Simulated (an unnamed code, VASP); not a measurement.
**Cross-check of EuZnO2 between VASP and the unnamed code**

Wanted: the spread between two codes on one cell, functional and k mesh. The cell is invented: As first built, before any earlier steps moved the atoms: it takes the BaEuO2 structure with some of its atoms replaced by other elements, volume scaled by an estimate. It may not be a known or stable phase. The cell comes out of the VASP series on this material, whose earlier steps may have relaxed, scaled or displaced it; both programs get it as it stands.

Calculated with the unnamed code; plane waves, with VASP 6.6.1 beside it; single point at PBEsol, DFT+U.

## 1. Set-up

Symmetry: R-3m, No. 166, trigonal system. The conventional cell has a = 3.359 Å, b = 3.359 Å, c = 15.627 Å, α = 90.00°, β = 90.00°, γ = 120.00°. Nearest to Eu lie 6 O at 2.45 Å. Zn has 6 O at 2.23 Å nearest. O has 3 Zn at 2.23 Å and 3 Eu at 2.45 Å nearest. As first built, before any earlier steps moved the atoms: sites of the BaEuO2 structure (space group 166) filled with other elements, volume scaled by an estimate. Farther neighbours and most contacts between anions are not listed.

Structure file:

```
Eu Zn O
1.0
     1.67933    0.96956    5.20905
    -1.67933    0.96956    5.20905
     0.00000   -1.93913    5.20905
Eu Zn O
1 1 2
Direct
  0.50000 0.50000 0.50000
  0.00000 0.00000 0.00000
  0.26251 0.26251 0.26251
  0.73749 0.73749 0.73749
```

## 2. VASP: single point, PBEsol, DFT+U

With cell and atoms fixed, the geometry can't cause a difference; cores, projectors, grids and the points listed under the comparison can.

Lines of VASP's logs that name or quote its potential files are left out.

INCAR reads:

```
SYSTEM = EuZnO2
PREC = Accurate
ENCUT = 480
EDIFF = 1E-07
NELM = 150
ISMEAR = 0
SIGMA = 0.05
LREAL = .FALSE.
ALGO = Normal
GGA = PS
NBANDS = 28
ISPIN = 2
MAGMOM = 7 0 0 0
LDAU = .TRUE.
LDAUTYPE = 2
LDAUL = 3 -1 -1
LDAUU = 5 0 0
LDAUJ = 0 0 0
LDAUPRINT = 1
LASPH = .TRUE.
LMAXMIX = 6
AMIX = 0.2
BMIX = 1E-04
AMIX_MAG = 0.8
BMIX_MAG = 1E-04
LORBIT = 11
LWAVE = .FALSE.
LCHARG = .TRUE.
KPAR = 4
```

POSCAR reads:

```
EuZnO2
1.0
    1.6793332184      0.9695631613      5.2090461267
   -1.6793332184      0.9695631613      5.2090461267
    0.0000000000     -1.9391272582      5.2090461144
Eu Zn O
1 1 2
Direct
    0.5000000000      0.5000000000      0.5000000000
    0.0000000000      0.0000000000      0.0000000000
    0.2625066564      0.2625066564      0.2625066562
    0.7374933436      0.7374933436      0.7374933438
```

KPOINTS reads:

```
Automatic mesh
0
Gamma
7 7 7
0 0 0
```

The projector-augmented-wave data sets are Eu, Zn and O (PBE family, release 64).

Run with:

```
$ mpirun -np 4 vasp_std
```

Numbers of over 12 decimals in the logs are rounded to 6 here.

The log of the run:

```text
[banner, memory and clock lines left out]
running    4 mpi-ranks, on    1 nodes
 distrk:  each k-point on    1 cores,    4 groups
 distr:  one band on    1 cores,    1 groups

 POSCAR found type information on POSCAR EuZnO
 POSCAR found :  3 types and       4 ions
|                                                                             |
|               ----> ADVICE to this user running VASP <----                  |
|                                                                             |
|     You enforced a specific xc type in the INCAR file but a different       |
|     [... a line on the potential file left out ...]
|     I HOPE YOU KNOW WHAT YOU ARE DOING!                                     |
|                                                                             |

 LDA part: xc-table for (Slater+PW92), standard interpolation
 POSCAR, INCAR and KPOINTS ok, starting setup
 FFT: planning ... GRIDC
 FFT: planning ... GRID_SOFT
 FFT: planning ... GRID
 WAVECAR not read
 entering main loop
       N       E                     dE             d eps       ncg     rms          rms(c)
DAV:   1     0.308777205416E+03    0.30878E+03   -0.16896E+04  6584   0.603E+03
DAV:   2     0.334992029507E+02   -0.27528E+03   -0.24489E+03  6364   0.526E+02
DAV:   3    -0.229310076338E+02   -0.56430E+02   -0.54232E+02  7452   0.205E+02
DAV:   4    -0.281326550489E+02   -0.52016E+01   -0.51587E+01  9172   0.525E+01
DAV:   5    -0.284726474549E+02   -0.33999E+00   -0.33879E+00  8264   0.137E+01    0.381E+01
DAV:   6    -0.312613006020E+02   -0.27887E+01   -0.49076E+00  9144   0.466E+01    0.252E+01
DAV:   7    -0.308389083074E+02    0.42239E+00   -0.45311E+00  9304   0.428E+01    0.208E+01
DAV:   8    -0.308811357966E+02   -0.42227E-01   -0.82499E-01  7412   0.141E+01    0.149E+01
DAV:   9    -0.308585533581E+02    0.22582E-01   -0.18895E-01  9408   0.720E+00    0.742E+00
DAV:  10    -0.308491913469E+02    0.93620E-02   -0.47121E-02  9096   0.411E+00    0.346E+00
DAV:  11    -0.308504885649E+02   -0.12972E-02   -0.11184E-02  9072   0.182E+00    0.132E+00
DAV:  12    -0.308504349442E+02    0.53621E-04   -0.22140E-03  9208   0.660E-01    0.915E-01
DAV:  13    -0.308501717178E+02    0.26323E-03   -0.19982E-03  7256   0.479E-01    0.420E-01
DAV:  14    -0.308501813492E+02   -0.96314E-05   -0.33331E-04  9136   0.178E-01    0.291E-01
DAV:  15    -0.308501784021E+02    0.29471E-05   -0.12085E-04  8752   0.192E-01    0.129E-01
DAV:  16    -0.308501763233E+02    0.20788E-05   -0.32763E-05  9072   0.995E-02    0.558E-02
DAV:  17    -0.308501710808E+02    0.52425E-05   -0.27743E-05  7588   0.762E-02    0.259E-02
DAV:  18    -0.308501711077E+02   -0.26882E-07   -0.73482E-06  8548   0.269E-02    0.186E-02
DAV:  19    -0.308501707075E+02    0.40015E-06   -0.13781E-06  7808   0.145E-02    0.924E-03
DAV:  20    -0.308501704067E+02    0.30082E-06   -0.63542E-07  6660   0.117E-02    0.613E-03
DAV:  21    -0.308501703460E+02    0.60669E-07   -0.21156E-07  5036   0.883E-03
   1 F= -.30850170E+02 E0= -.30849917E+02  d E =-.507040E-03  mag=     6.9942
```

Parts of OUTCAR (step 2):

```text
ion  position               nearest neighbor table
   1  0.500  0.500  0.500-   3 2.45   3 2.45   4 2.45   4 2.45   3 2.45   4 2.45   2 3.25   2 3.25
                             2 3.25   2 3.25   2 3.25   2 3.25
   2  0.000  0.000  0.000-   4 2.23   4 2.23   3 2.23   3 2.23   4 2.23   3 2.23   1 3.25   1 3.25
                             1 3.25   1 3.25   1 3.25   1 3.25
   3  0.263  0.263  0.263-   2 2.23   2 2.23   2 2.23   1 2.45   1 2.45   1 2.45
   4  0.737  0.737  0.737-   2 2.23   2 2.23   2 2.23   1 2.45   1 2.45   1 2.45

  LATTYP: Found a trigonal (rhomboedric) cell.
 ALAT       =     5.5582708041
 COS(alpha) =     0.8174321300

 Subroutine GETGRP returns: Found 12 space group operations
 (whereof 12 operations were pure point group operations)

The static configuration has the point symmetry D_3d.

 Found     44 irreducible k-points:

   k-points           NKPTS =     44   k-points in BZ     NKDIM =     44   number of bands    NBANDS=     28

   dimension x,y,z NGX =    40 NGY =   40 NGZ =   40
   dimension x,y,z NGXF=    80 NGYF=   80 NGZF=   80

   ENCUT  =  480.0 eV  35.28 Ry    5.94 a.u.   9.93  9.93  9.93*2*pi/ulx,y,z

   NELECT =      41.0000    total number of electrons

 k-points in reciprocal lattice and weights: Automatic mesh
   0.00000000  0.00000000  0.00000000       0.003
   0.14285714  0.00000000  0.00000000       0.017
   0.28571429 -0.00000000 -0.00000000       0.017
   0.42857143  0.00000000  0.00000000       0.017
   0.14285714  0.14285714  0.00000000       0.017
   0.28571429  0.14285714  0.00000000       0.035
   0.42857143  0.14285714  0.00000000       0.035
  -0.42857143  0.14285714  0.00000000       0.035
  -0.28571429  0.14285714  0.00000000       0.035
[...]
0.42857143  0.42857143  0.42857143       0.006
  -0.42857143  0.42857143  0.42857143       0.017

atom =   1  type =  1  l = 3

 onsite density matrix

spin component  1

  0.9583 -0.0000 -0.0000 -0.0134 -0.0000 -0.0000  0.0000
 -0.0000  0.9708  0.0000 -0.0000 -0.0107  0.0000  0.0000
 -0.0000  0.0000  0.9662 -0.0000 -0.0000 -0.0107 -0.0000
 -0.0134 -0.0000 -0.0000  0.9716  0.0000 -0.0000  0.0000
 -0.0000 -0.0107 -0.0000  0.0000  0.9662  0.0000 -0.0000
 -0.0000  0.0000 -0.0107 -0.0000  0.0000  0.9708  0.0000
  0.0000  0.0000 -0.0000  0.0000 -0.0000  0.0000  0.9701

spin component  2

  0.0043  0.0000  0.0000 -0.0036 -0.0000 -0.0000  0.0000
  0.0000  0.0072  0.0000 -0.0000  0.0018  0.0000  0.0000
  0.0000  0.0000  0.0036 -0.0000 -0.0000  0.0018 -0.0000
 -0.0036 -0.0000 -0.0000  0.0035 -0.0000 -0.0000  0.0000
 -0.0000  0.0018 -0.0000 -0.0000  0.0036  0.0000  0.0000
 -0.0000  0.0000  0.0018 -0.0000  0.0000  0.0072  0.0000
  0.0000  0.0000 -0.0000  0.0000  0.0000  0.0000  0.0021

 occupancies and eigenvectors

  o =  0.0003  v =  0.0000  0.0000  0.0000  0.0000  0.0000  0.0000  0.0000 -0.6697  0.0000  0.0000 -0.7427 -0.0000 -0.0000 -0.0000      0.0000  0.0000  0.0000  0.0000  0.0000  0.0000  0.0000  0.0000  0.0000  0.0000  0.0000  0.0000  0.0000  0.0000
  o =  0.0021  v =  0.0000  0.0000  0.0000  0.0000  0.0000  0.0000  0.0000 -0.0000 -0.0000  0.0000 -0.0000  0.0000 -0.0000  1.0000      0.0000  0.0000  0.0000  0.0000  0.0000  0.0000  0.0000  0.0000  0.0000  0.0000  0.0000  0.0000  0.0000  0.0000
[...]
o =  0.0080  v =  0.0000  0.0000  0.0000  0.0000  0.0000  0.0000  0.0000 -0.0000 -0.9232  0.0000  0.0000 -0.3843  0.0000 -0.0000      0.0000  0.0000  0.0000  0.0000  0.0000  0.0000  0.0000  0.0000  0.0000  0.0000  0.0000  0.0000  0.0000  0.0000
  o =  0.0080  v =  0.0000  0.0000  0.0000  0.0000  0.0000  0.0000  0.0000  0.0000 -0.0000 -0.3843 -0.0000 -0.0000 -0.9232 -0.0000      0.0000  0.0000  0.0000  0.0000  0.0000  0.0000  0.0000  0.0000  0.0000  0.0000  0.0000  0.0000  0.0000  0.0000
  o =  0.9499  v =  0.8502 -0.0000  0.0000  0.5264 -0.0000  0.0000  0.0000  0.0000  0.0000  0.0000  0.0000  0.0000  0.0000  0.0000      0.0000  0.0000  0.0000  0.0000  0.0000  0.0000  0.0000  0.0000  0.0000  0.0000  0.0000  0.0000  0.0000  0.0000
  o =  0.9576  v = -0.0000 -0.6286  0.0000 -0.0000 -0.7777  0.0000  0.0000  0.0000  0.0000  0.0000  0.0000  0.0000  0.0000  0.0000      0.0000  0.0000  0.0000  0.0000  0.0000  0.0000  0.0000  0.0000  0.0000  0.0000  0.0000  0.0000  0.0000  0.0000
  o =  0.9576  v = -0.0000  0.0000  0.7777 -0.0000  0.0000  0.6286 -0.0000  0.0000  0.0000  0.0000  0.0000  0.0000  0.0000  0.0000      0.0000  0.0000  0.0000  0.0000  0.0000  0.0000  0.0000  0.0000  0.0000  0.0000  0.0000  0.0000  0.0000  0.0000
  o =  0.9701  v = -0.0000 -0.0000  0.0000 -0.0000  0.0000 -0.0000  1.0000  0.0000  0.0000  0.0000  0.0000  0.0000  0.0000  0.0000      0.0000  0.0000  0.0000  0.0000  0.0000  0.0000  0.0000  0.0000  0.0000  0.0000  0.0000  0.0000  0.0000  0.0000
  o =  0.9795  v =  0.0000 -0.0000 -0.6286 -0.0000  0.0000  0.7777 -0.0000  0.0000  0.0000  0.0000  0.0000  0.0000  0.0000  0.0000      0.0000  0.0000  0.0000  0.0000  0.0000  0.0000  0.0000  0.0000  0.0000  0.0000  0.0000  0.0000  0.0000  0.0000
  o =  0.9795  v =  0.0000  0.7777 -0.0000 -0.0000 -0.6286  0.0000  0.0000  0.0000  0.0000  0.0000  0.0000  0.0000  0.0000  0.0000      0.0000  0.0000  0.0000  0.0000  0.0000  0.0000  0.0000  0.0000  0.0000  0.0000  0.0000  0.0000  0.0000  0.0000
  o =  0.9800  v =  0.5264 -0.0000  0.0000 -0.8502  0.0000 -0.0000 -0.0000  0.0000  0.0000  0.0000  0.0000  0.0000  0.0000  0.0000      0.0000  0.0000  0.0000  0.0000  0.0000  0.0000  0.0000  0.0000  0.0000  0.0000  0.0000  0.0000  0.0000  0.0000

 average (electrostatic) potential at core
       1 -36.1635       2 -34.7662       3 -71.3888       4 -71.3888

 E-fermi :   4.3971

 spin component 1
 k-point     1 :       0.0000    0.0000    0.0000
  band No.  band energies     occupation
    ...
     21       3.8774      1.00000
     22       4.0482      1.00000
     23       4.2003      1.00000
     24       4.3196      0.98581
     25       4.3196      0.98581
     26       7.2265      0.00000
     27       8.1965      0.00000
     28       8.1976      0.00000

 k-point     2 :       0.1429    0.0000    0.0000
  band No.  band energies     occupation
    ...
     20       3.8737      1.00000
     21       3.9850      1.00000
     22       4.1076      1.00000
     23       4.1447      1.00000
     24       4.2938      0.99827
     25       4.9300      0.00000
     26       6.9826      0.00000
     27       7.6295      0.00000
     28       8.7302      0.00000

 k-point     3 :       0.2857   -0.0000   -0.0000
  band No.  band energies     occupation
    ...
     20       3.8543      1.00000
     21       3.9216      1.00000
     22       3.9717      1.00000
     23       4.0636      1.00000
     24       4.2985      0.99736
     25       6.0283      0.00000
     26       6.3407      0.00000
     27       8.7051      0.00000
     28      10.1309      0.00000

 k-point     4 :       0.4286    0.0000    0.0000
  band No.  band energies     occupation
    ...
     20       3.8660      1.00000
     21       3.9068      1.00000
     22       3.9186      1.00000
     23       4.1016      1.00000
     24       4.3233      0.98161
     25       5.4114      0.00000
     26       7.6077      0.00000
     27       9.2849      0.00000
     28      10.2433      0.00000

 k-point     5 :       0.1429    0.1429    0.0000
  band No.  band energies     occupation
    ...
     20       3.8705      1.00000
     21       3.9859      1.00000
     22       4.0637      1.00000
     23       4.1623      1.00000
     24       4.3289      0.97324
     25       5.0588      0.00000
     26       6.9233      0.00000
     27       7.6367      0.00000
     28       8.7317      0.00000

 k-point     6 :       0.2857    0.1429    0.0000
  band No.  band energies     occupation
    ...
     20       3.8808      1.00000
     21       3.9229      1.00000
     22       4.0134      1.00000
     23       4.1003      1.00000
     24       4.2066      1.00000
     25       6.1355      0.00000
     26       6.7274      0.00000
     27       7.5930      0.00000
     28       9.8316      0.00000

  Total       -0.0902720     -0.0902720      0.3273337      0.0000000     -0.0000000      0.0000000
  in kB       -2.8421127     -2.8421126     10.3057294      0.0000000     -0.0000006      0.0000000
  external PRESSURE =       1.5405014 kB  Pullay stress =       0.0000000 kB

  energy-cutoff  :      480.00
  volume of cell :       50.89
      direct lattice vectors                 reciprocal lattice vectors
     1.679333218  0.969563161  5.209046127     0.297737218  0.171898665  0.063991253
    -1.679333218  0.969563161  5.209046127    -0.297737218  0.171898665  0.063991253
     0.000000000 -1.939127258  5.209046114     0.000000000 -0.343797330  0.063991222

 POSITION                                       TOTAL-FORCE (eV/Angst)
 -----------------------------------------------------------------------------------
      0.00000     -0.00000      7.81357        -0.000000     -0.000000      0.000000
      0.00000      0.00000      0.00000         0.000000     -0.000000      0.000000
      0.00000     -0.00000      4.10223         0.000000      0.000000     -0.000518
      0.00000     -0.00000     11.52491         0.000000     -0.000000      0.000518
 -----------------------------------------------------------------------------------
    total drift:                               -0.000000     -0.000000      0.000000

  FREE ENERGIE OF THE ION-ELECTRON SYSTEM (eV)
  ---------------------------------------------------
  free  energy   TOTEN  =       -30.8501703460 eV

  energy  without entropy=      -30.8496633061  energy(sigma->0) =      -30.84991683

 total charge
# of ion       s       p       d       f       tot
--------------------------------------------------
    1        2.039   5.785   0.390   6.795  15.008
    2        0.406   0.352   9.857   0.000  10.615
    3        1.563   3.387   0.000   0.000   4.951
    4        1.563   3.387   0.000   0.000   4.951
--------------------------------------------------
tot          5.572  12.911  10.246   6.795  35.524

 magnetization (x)
# of ion       s       p       d       f       tot
--------------------------------------------------
    1       -0.009  -0.096   0.078   6.735   6.708
    2        0.004   0.003   0.001   0.000   0.008
    3       -0.001  -0.036   0.000   0.000  -0.037
    4       -0.001  -0.036   0.000   0.000  -0.037
--------------------------------------------------
tot         -0.008  -0.164   0.079   6.735   6.642

[... 6 further parts left out ...]
```

The cell holds one magnetic atom, so no antiferromagnetic order fits into it.

[end of part 1 of 2]

[Lines on the potential files, build, host, timing and source positions are cut from VASP's logs without a mark.]

[Logs are printed without paths, hosts, clocks, repeated set-up lines and the standing remarks that a program may print on its own settings, such as how far it seeks lower states.]

[Hosts, paths, dates, database ids (printed as entryN), source tags and the programs' standing remarks are cut or masked in the printed files.]
